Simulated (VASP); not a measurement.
CaGaSiH, 4 atoms in the cell. Symmetry: P3m1, No. 156, trigonal system. Conventional cell: a = 4.091 Å, b = 4.091 Å, c = 4.763 Å, α = 90.00°, β = 90.00°, γ = 120.00°. Around Ga (site symmetry 3m) lie 1 H at 1.75 Å. Ca (site symmetry 3m) is surrounded by 3 H at 2.39 Å. Si (site symmetry 3m) has 3 Ga at 2.43 Å as nearest neighbours. H (site symmetry 3m) is surrounded by 1 Ga at 1.75 Å. 

| Quantity | Value |
| --- | --- |
| Program | VASP 6.6.1 |
| Task | single point |
| Functional | PBE |
| Potentials or basis | VASP PAW PBE potentials, release 64 (Ga_d_GW, Ca_sv_GW, Si_GW, H_GW) |
| Cutoff | 500 eV |
| k mesh | 4 × 4 × 3 |
| Occupations | gaussian, width 0.02 eV |
| Spin | no spin polarisation |
| Further INCAR settings | ALGO = Fast; EDIFF = 1e-07 |

Potentials or basis: VASP PAW PBE potentials, release 64 (Ga_d_GW, Ca_sv_GW, Si_GW, H_GW).

Run with:

```sh
$ cat potpaw_PBE.64/Ga_d_GW/POTCAR potpaw_PBE.64/Ca_sv_GW/POTCAR potpaw_PBE.64/Si_GW/POTCAR potpaw_PBE.64/H_GW/POTCAR > POTCAR
$ mpirun -np 1 vasp_std > vasp.out
```

Hardware: 1 thread of AMD EPYC 9R45 96-Core Processor (Zen 5) (shared host).

Task: Estimate the wall time of this run.

Result: Wall time 33 s on 1 thread of AMD EPYC 9R45 96-Core Processor (Zen 5), on a shared host, peak memory 0.16 GiB. Counts: scf iterations 41, k points 9.
